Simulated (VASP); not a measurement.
# BaLi2Mg2Si2 (R-3m) in VASP: further runs

Runs on BaLi2Mg2Si2. Level: PBEsol. Tasks: single point.

Everything below comes from runs of VASP 6.6.1. Logs are shortened: lines on timing, memory, paths and dates and some standing lists are left out, and cuts for length are marked.

### 1 The cell of the first run

It takes space group R-3m (No. 166, trigonal). Conventional cell: a = 4.557 Å, b = 4.557 Å, c = 25.931 Å, α = 90.00°, β = 90.00°, γ = 120.00°. Ba (site symmetry -3m) has 2 Mg at 3.52 Å and 6 Si at 3.54 Å and 6 Li at 3.62 Å and 6 Ba at 4.56 Å within 4.6 Å. Mg (site symmetry 3m) has 4 Si at 2.76 to 2.87 Å and 6 Li at 2.82 to 3.72 Å and 3 Mg at 3.08 Å and 1 Ba at 3.52 Å within 3.8 Å. Li (site symmetry 3m) has 3 Si at 2.63 Å and 6 Mg at 2.82 to 3.72 Å and 3 Ba at 3.62 Å and 1 Li at 3.66 Å within 3.8 Å. Within 3.6 Å of Si (site symmetry 3m) lie 3 Li at 2.63 Å and 4 Mg at 2.76 to 2.87 Å and 3 Ba at 3.54 Å.

### 2 Single point, PBEsol

Input file INCAR:

```
ALGO = Normal
EDIFF = 1E-6
ENCUT = 520
GGA = PS
ISIF = 2
ISMEAR = 1
LASPH = True
LCHARG = False
LREAL = False
LWAVE = False
NBANDS = 23
NELM = 100
PREC = Accurate
SIGMA = 0.0684
```

Input file KPOINTS:

```
k-points
0
Gamma
  5 5 5
```

Input file POSCAR:

```
BaLi2Mg2Si2
1.0
    2.2784040000      3.9463070000      0.0000000000
   -2.2784040000      3.9463070000      0.0000000000
   -2.2784040000      1.3154320000      8.6438000000
Ba Mg Li Si
1 2 2 2
Direct
    0.0000000000      0.0000000000      0.0000000000
    0.8643900000      0.2712200000      0.5931700000
    0.1356100000      0.7287800000      0.4068300000
    0.4294100000      0.1411800000      0.2882300000
    0.5705900000      0.8588200000      0.7117700000
    0.7579000000      0.4842000000      0.2737000000
    0.2421000000      0.5158000000      0.7263000000
```

Potentials or basis: VASP PAW PBE potentials, release 64 (Ba_sv, Mg, Li_sv, Si).

Started as:

```console
$ cat potpaw_PBE.64/Ba_sv/POTCAR potpaw_PBE.64/Mg/POTCAR potpaw_PBE.64/Li_sv/POTCAR potpaw_PBE.64/Si/POTCAR > POTCAR
$ mpirun -np 1 vasp_std > vasp.out
```

OUTCAR:

```text
EDIFF = 1E-6
   ENCUT = 520
   GGA = PS
   ISIF = 2
   ISMEAR = 1
   LASPH = True
   LREAL = False
   NELM = 100
   PREC = Accurate

 ion  position               nearest neighbor table
   1  0.000  0.000  0.000-   2 3.52   3 3.52   7 3.54   6 3.54   7 3.54   6 3.54   6 3.54   7 3.54
                             4 3.62   5 3.62   4 3.62   5 3.62   5 3.62   4 3.62
   2  0.864  0.271  0.593-   6 2.76   5 2.82   5 2.82   5 2.82   7 2.87   7 2.87   7 2.87   3 3.08
                             3 3.08   3 3.08   1 3.52
   3  0.136  0.729  0.407-   7 2.76   4 2.82   4 2.82   4 2.82   6 2.87   6 2.87   6 2.87   2 3.08
                             2 3.08   2 3.08   1 3.52
   4  0.429  0.141  0.288-   6 2.63   6 2.63   6 2.63   3 2.82   3 2.82   3 2.82   1 3.62   1 3.62
                             1 3.62
   5  0.571  0.859  0.712-   7 2.63   7 2.63   7 2.63   2 2.82   2 2.82   2 2.82   1 3.62   1 3.62
                             1 3.62
   6  0.758  0.484  0.274-   4 2.63   4 2.63   4 2.63   2 2.76   3 2.87   3 2.87   3 2.87   1 3.54
                             1 3.54   1 3.54
   7  0.242  0.516  0.726-   5 2.63   5 2.63   5 2.63   3 2.76   2 2.87   2 2.87   2 2.87   1 3.54
                             1 3.54   1 3.54

  LATTYP: Found a trigonal (rhomboedric) cell.
 ALAT       =     9.0353065567
 COS(alpha) =     0.8728238481

  Lattice vectors:

 A1 = (   2.2784040000,   1.3154320000,   8.6438000000)
 A2 = (  -2.2784040000,   1.3154320000,   8.6438000000)
 A3 = (   0.0000000000,  -2.6308750000,   8.6438000000)

Analysis of symmetry for initial positions (statically):
=====================================================================
 Subroutine PRICEL returns:
 Original cell was already a primitive cell.

 Routine SETGRP: Setting up the symmetry group for a
 trigonal (rhombohedral) supercell.

 Subroutine GETGRP returns: Found 12 space group operations
 (whereof 12 operations were pure point group operations)
 out of a pool of 12 trial point group operations.

The static configuration has the point symmetry D_3d.

Analysis of symmetry for dynamics (positions and initial velocities):
=====================================================================
 Subroutine PRICEL returns:
 Original cell was already a primitive cell.

 Routine SETGRP: Setting up the symmetry group for a
 trigonal (rhombohedral) supercell.

 Subroutine GETGRP returns: Found 12 space group operations
 (whereof 12 operations were pure point group operations)
 out of a pool of 12 trial point group operations.

The dynamic configuration has the point symmetry D_3d.
[... 108 lines left out ...]
   NFREE  =      0    steps in history (QN), initial steepest desc. (CG)
   ISIF   =      2    stress and relaxation
   ISYM   =      2    0-nonsym 1-usesym 2-fastsym
   POTIM  = 0.5000    time-step for ionic-motion
   TEBEG  =    0.0;   TEEND  =   0.0 temperature during run
   PSTRESS=    0.0 pullay stress
   NELECT =      28.0000    total number of electrons
   NUPDOWN=      -1.0000    fix difference up-down
   EMIN   =  10.00;   EMAX   =-10.00  energy-range for DOS
   EFERMI =   0.00;   METHOD = LEGACY
   ISMEAR =     1;   SIGMA  =   0.07  broadening in eV -4-tet -1-fermi 0-gaus
   EFERMI_NEDOS =   21; number of points for ismear=-14 and -15
   IALGO  =     38    algorithm
   IMIX   =      4    mixing-type and parameters
     AMIX     =   0.40;   BMIX     =  1.00
     AMIX_MAG =   1.60;   BMIX_MAG =  1.00
  volume/ion in A,a.u.               =      22.21       149.85
  Fermi-wavevector in a.u.,A,eV,Ry     =   0.924575  1.747193 11.630786  0.854839
  Thomas-Fermi vector in A             =   2.050335
   LORBIT       =      0    0 simple, 1 ext, 2 COOP (PROOUT), +10 PAW based schemes
   GGA     = PS    functional components
   LHFCALC =     F    Hartree Fock is set to
   AEXX    =    0.0000 exact exchange contribution
   IVDW    =     0    specifies the selected vdW correction
   LEPSILON=     F    determine dielectric tensor
   LRPA    =     F    only Hartree local field effects (RPA)
 non-spin polarized calculation
 Methfessel and Paxton  Order N= 1 SIGMA  =   0.07
  energy-cutoff  :      520.00
  volume of cell :      155.44
 maximum number of plane-waves:      4233
 NGX is ok and might be reduce to    36
   NGX = 17   NGY = 17   NGZ = 33

 number of electron      28.0000003 magnetization

 Free energy of the ion-electron system (eV)
  ---------------------------------------------------
  ext. energy  EPLUGINS =         0.00000000
  ---------------------------------------------------
  free energy    TOTEN  =       -23.24924384 eV

  energy without entropy =      -23.25031328  energy(sigma->0) =      -23.24960032

 E-fermi :   3.2491     XC(G=0):  -8.7910

 val. band max:        3.1116718726   @ k =   0.0000   0.0000   0.4000
 cond. band min:       3.2845084221   @ k =   0.0000   0.0000   0.2000
 fundamental gap:      0.1728365495
 Fermi energy:         3.2491388263

 k-point     1 :       0.0000    0.0000    0.0000
  band No.  band energies     occupation
      1     -42.1152      2.00000
      2     -42.1148      2.00000
      3     -24.6989      2.00000
      4     -10.0521      2.00000
      5      -9.7903      2.00000
      6      -9.7903      2.00000
[... 483 lines left out ...]
     22       7.3820      0.00000
     23       7.4964      0.00000

------------------------ aborting loop because EDIFF is reached ----------------------------------------

  FORCE on cell =-STRESS in cart. coord.  units (eV):
  Direction    XX          YY          ZZ          XY          YZ          ZX
  --------------------------------------------------------------------------------------
  -------------------------------------------------------------------------------------
  Total       -0.5420495     -0.5420483      0.0108801      0.0000000     -0.0000000      0.0000000
  in kB       -5.5871874     -5.5871747      0.1121474      0.0000000     -0.0000000      0.0000000
  external PRESSURE =      -3.6874049 kB  Pullay stress =       0.0000000 kB

 VOLUME and BASIS-vectors are now :
 -----------------------------------------------------------------------------
  energy-cutoff  :      520.00
  volume of cell :      155.44
      direct lattice vectors                 reciprocal lattice vectors
     2.278404000  3.946307000  0.000000000     0.219451862  0.126700736  0.038563340
    -2.278404000  3.946307000  0.000000000    -0.219451862  0.126700736 -0.077126519
    -2.278404000  1.315432000  8.643800000     0.000000000  0.000000000  0.115689859

 POSITION                                       TOTAL-FORCE (eV/Angst)
 -----------------------------------------------------------------------------------
      0.00000      0.00000      0.00000        -0.000000      0.000000      0.000000
      0.00000      5.26174      5.12724        -0.000000      0.000000     -0.018590
     -2.27840      3.94631      3.51656         0.000000     -0.000000      0.018590
      0.00000      2.63087      2.49140        -0.000000     -0.000000      0.022450
     -2.27840      6.57718      6.15240         0.000000      0.000000     -0.022450
      0.00000      5.26174      2.36581         0.000000      0.000000     -0.074219
     -2.27840      3.94630      6.27799        -0.000000     -0.000000      0.074219
 -----------------------------------------------------------------------------------
    total drift:                                0.000000      0.000000      0.000000

  FREE ENERGIE OF THE ION-ELECTRON SYSTEM (eV)
  ---------------------------------------------------
  free  energy   TOTEN  =       -23.2492438370 eV

  energy  without entropy=      -23.2503132774  energy(sigma->0) =      -23.24960032
```

OSZICAR:

```text
N       E                     dE             d eps       ncg     rms          rms(c)
DAV:   1     0.125012856046E+03    0.12501E+03   -0.11155E+04   874   0.109E+03
DAV:   2    -0.799344125609E+01   -0.13301E+03   -0.12615E+03  1058   0.210E+02
DAV:   3    -0.222717710207E+02   -0.14278E+02   -0.14151E+02  1405   0.536E+01
DAV:   4    -0.242370569257E+02   -0.19653E+01   -0.19573E+01  1403   0.161E+01
DAV:   5    -0.243065020820E+02   -0.69445E-01   -0.69443E-01  1271   0.329E+00    0.543E+00
DAV:   6    -0.233806593215E+02    0.92584E+00   -0.16662E+00  1049   0.385E+00    0.311E+00
DAV:   7    -0.232611820560E+02    0.11948E+00   -0.52586E-01  1120   0.229E+00    0.118E+00
DAV:   8    -0.232499922329E+02    0.11190E-01   -0.76757E-02  1043   0.979E-01    0.242E-01
DAV:   9    -0.232492369348E+02    0.75530E-03   -0.54788E-03  1121   0.270E-01    0.143E-01
DAV:  10    -0.232492343623E+02    0.25725E-05   -0.62666E-04  1337   0.951E-02    0.600E-02
DAV:  11    -0.232492471900E+02   -0.12828E-04   -0.68379E-05  1120   0.405E-02    0.988E-03
DAV:  12    -0.232492436275E+02    0.35625E-05   -0.17055E-05  1108   0.151E-02    0.463E-03
DAV:  13    -0.232492438370E+02   -0.20950E-06   -0.13938E-06   860   0.598E-03
   1 F= -.23249244E+02 E0= -.23249600E+02  d E =0.106944E-02
```

stdout:

```text
POSCAR found type information on POSCAR BaMgLiSi
 POSCAR found :  4 types and       7 ions
 scaLAPACK will be used
 -----------------------------------------------------------------------------
|                                                                             |
|                                                                             |
|     You enforced a specific xc type in the INCAR file but a different       |
|     I HOPE YOU KNOW WHAT YOU ARE DOING!                                     |
|                                                                             |
 -----------------------------------------------------------------------------

 LDA part: xc-table for (Slater+PW92), standard interpolation
 POSCAR, INCAR and KPOINTS ok, starting setup
 FFT: planning ... GRIDC
 FFT: planning ... GRID_SOFT
 FFT: planning ... GRID
 WAVECAR not read
 entering main loop
```

Run time: 52 s. Hardware: 1 thread of Intel Xeon 6975P-C (Granite Rapids), shared host; peak memory 0.32 GiB.

Results:

```yaml
Free_energy: -23.2492 eV
Largest_force: 0.074 eV/Å
Band_gap_on_the_k_mesh: zero (bands 14 and 15 overlap by 0.26 eV)
```

Forces on the atoms (eV/Å):
```
Ba   0.000  0.000  0.000
Mg   0.000  0.000 -0.019
Mg   0.000  0.000  0.019
Li   0.000  0.000  0.022
Li   0.000  0.000 -0.022
Si   0.000  0.000 -0.074
Si   0.000  0.000  0.074
```

Caveat: the cutoff is under 1.25 times the usual one of these potentials, so pressure, stress and relaxed cells hold a basis-set (Pulay) error; the PAW data sets were made with another functional, which shifts forces and pressure a little; spin-orbit coupling is left out, which moves the levels of the heavy elements.

### 3 Single point, PBEsol

Input file INCAR:

```
PREC     = Accurate       # precision mode
ENCUT    = 520            # plane-wave cutoff, eV
EDIFF    = 1E-6           # SCF threshold, eV
ISMEAR   = 0              # smearing method
SIGMA    = 0.05           # smearing width, eV
LREAL    = F              # projectors in reciprocal space
LASPH    = T              # aspherical terms in the spheres
NELM     = 100            # most SCF steps
ALGO     = Normal         # electronic algorithm
ISIF     = 2              # what is computed and relaxed
LWAVE    = F              # write WAVECAR
LCHARG   = F              # write CHGCAR
GGA      = PS             # functional
NBANDS   = 23             # bands
```

Input file KPOINTS:

```
Automatic mesh
0
Gamma
  5 5 5
```

POSCAR is that of step 2.

Potentials or basis: VASP PAW PBE potentials, release 64 (Ba_sv, Mg, Li_sv, Si).

Started as:

```console
$ cat potpaw_PBE.64/Ba_sv/POTCAR potpaw_PBE.64/Mg/POTCAR potpaw_PBE.64/Li_sv/POTCAR potpaw_PBE.64/Si/POTCAR > POTCAR
$ mpirun -np 1 vasp_std > vasp.out
```

Wall time 58 s (1 thread of Intel Xeon (Emerald Rapids), shared host); peak memory 0.33 GiB.

It converged, with:

| Property | Result |
| --- | --- |
| Free energy | -23.2496 eV |
| Largest force | 0.076 eV/Å |
| Band gap on the k mesh | zero (bands 14 and 15 overlap by 0.25 eV) |

Forces on the atoms (eV/Å):
```
Ba   0.000  0.000  0.000
Mg   0.000  0.000 -0.020
Mg   0.000  0.000  0.020
Li   0.000  0.000  0.021
Li   0.000  0.000 -0.021
Si   0.000  0.000 -0.076
Si   0.000  0.000  0.076
```

Levels at points of the mesh, in eV from the Fermi level:
| k point | band 12 | band 13 | band 14 | band 15 | band 16 | band 17 |
| --- | --- | --- | --- | --- | --- | --- |
| (0.00, 0.00, 0.00) | -0.16 | 0.16 | 0.16 | 0.42 | 1.77 | 1.77 |

Caveat: the cutoff is under 1.25 times the usual one of these potentials, so pressure, stress and relaxed cells hold a basis-set (Pulay) error; the PAW data sets were made with another functional, which shifts forces and pressure a little; spin-orbit coupling is left out, which moves the levels of the heavy elements.

The gap in the log of VASP goes by the Fermi energy; the results here count the filled bands.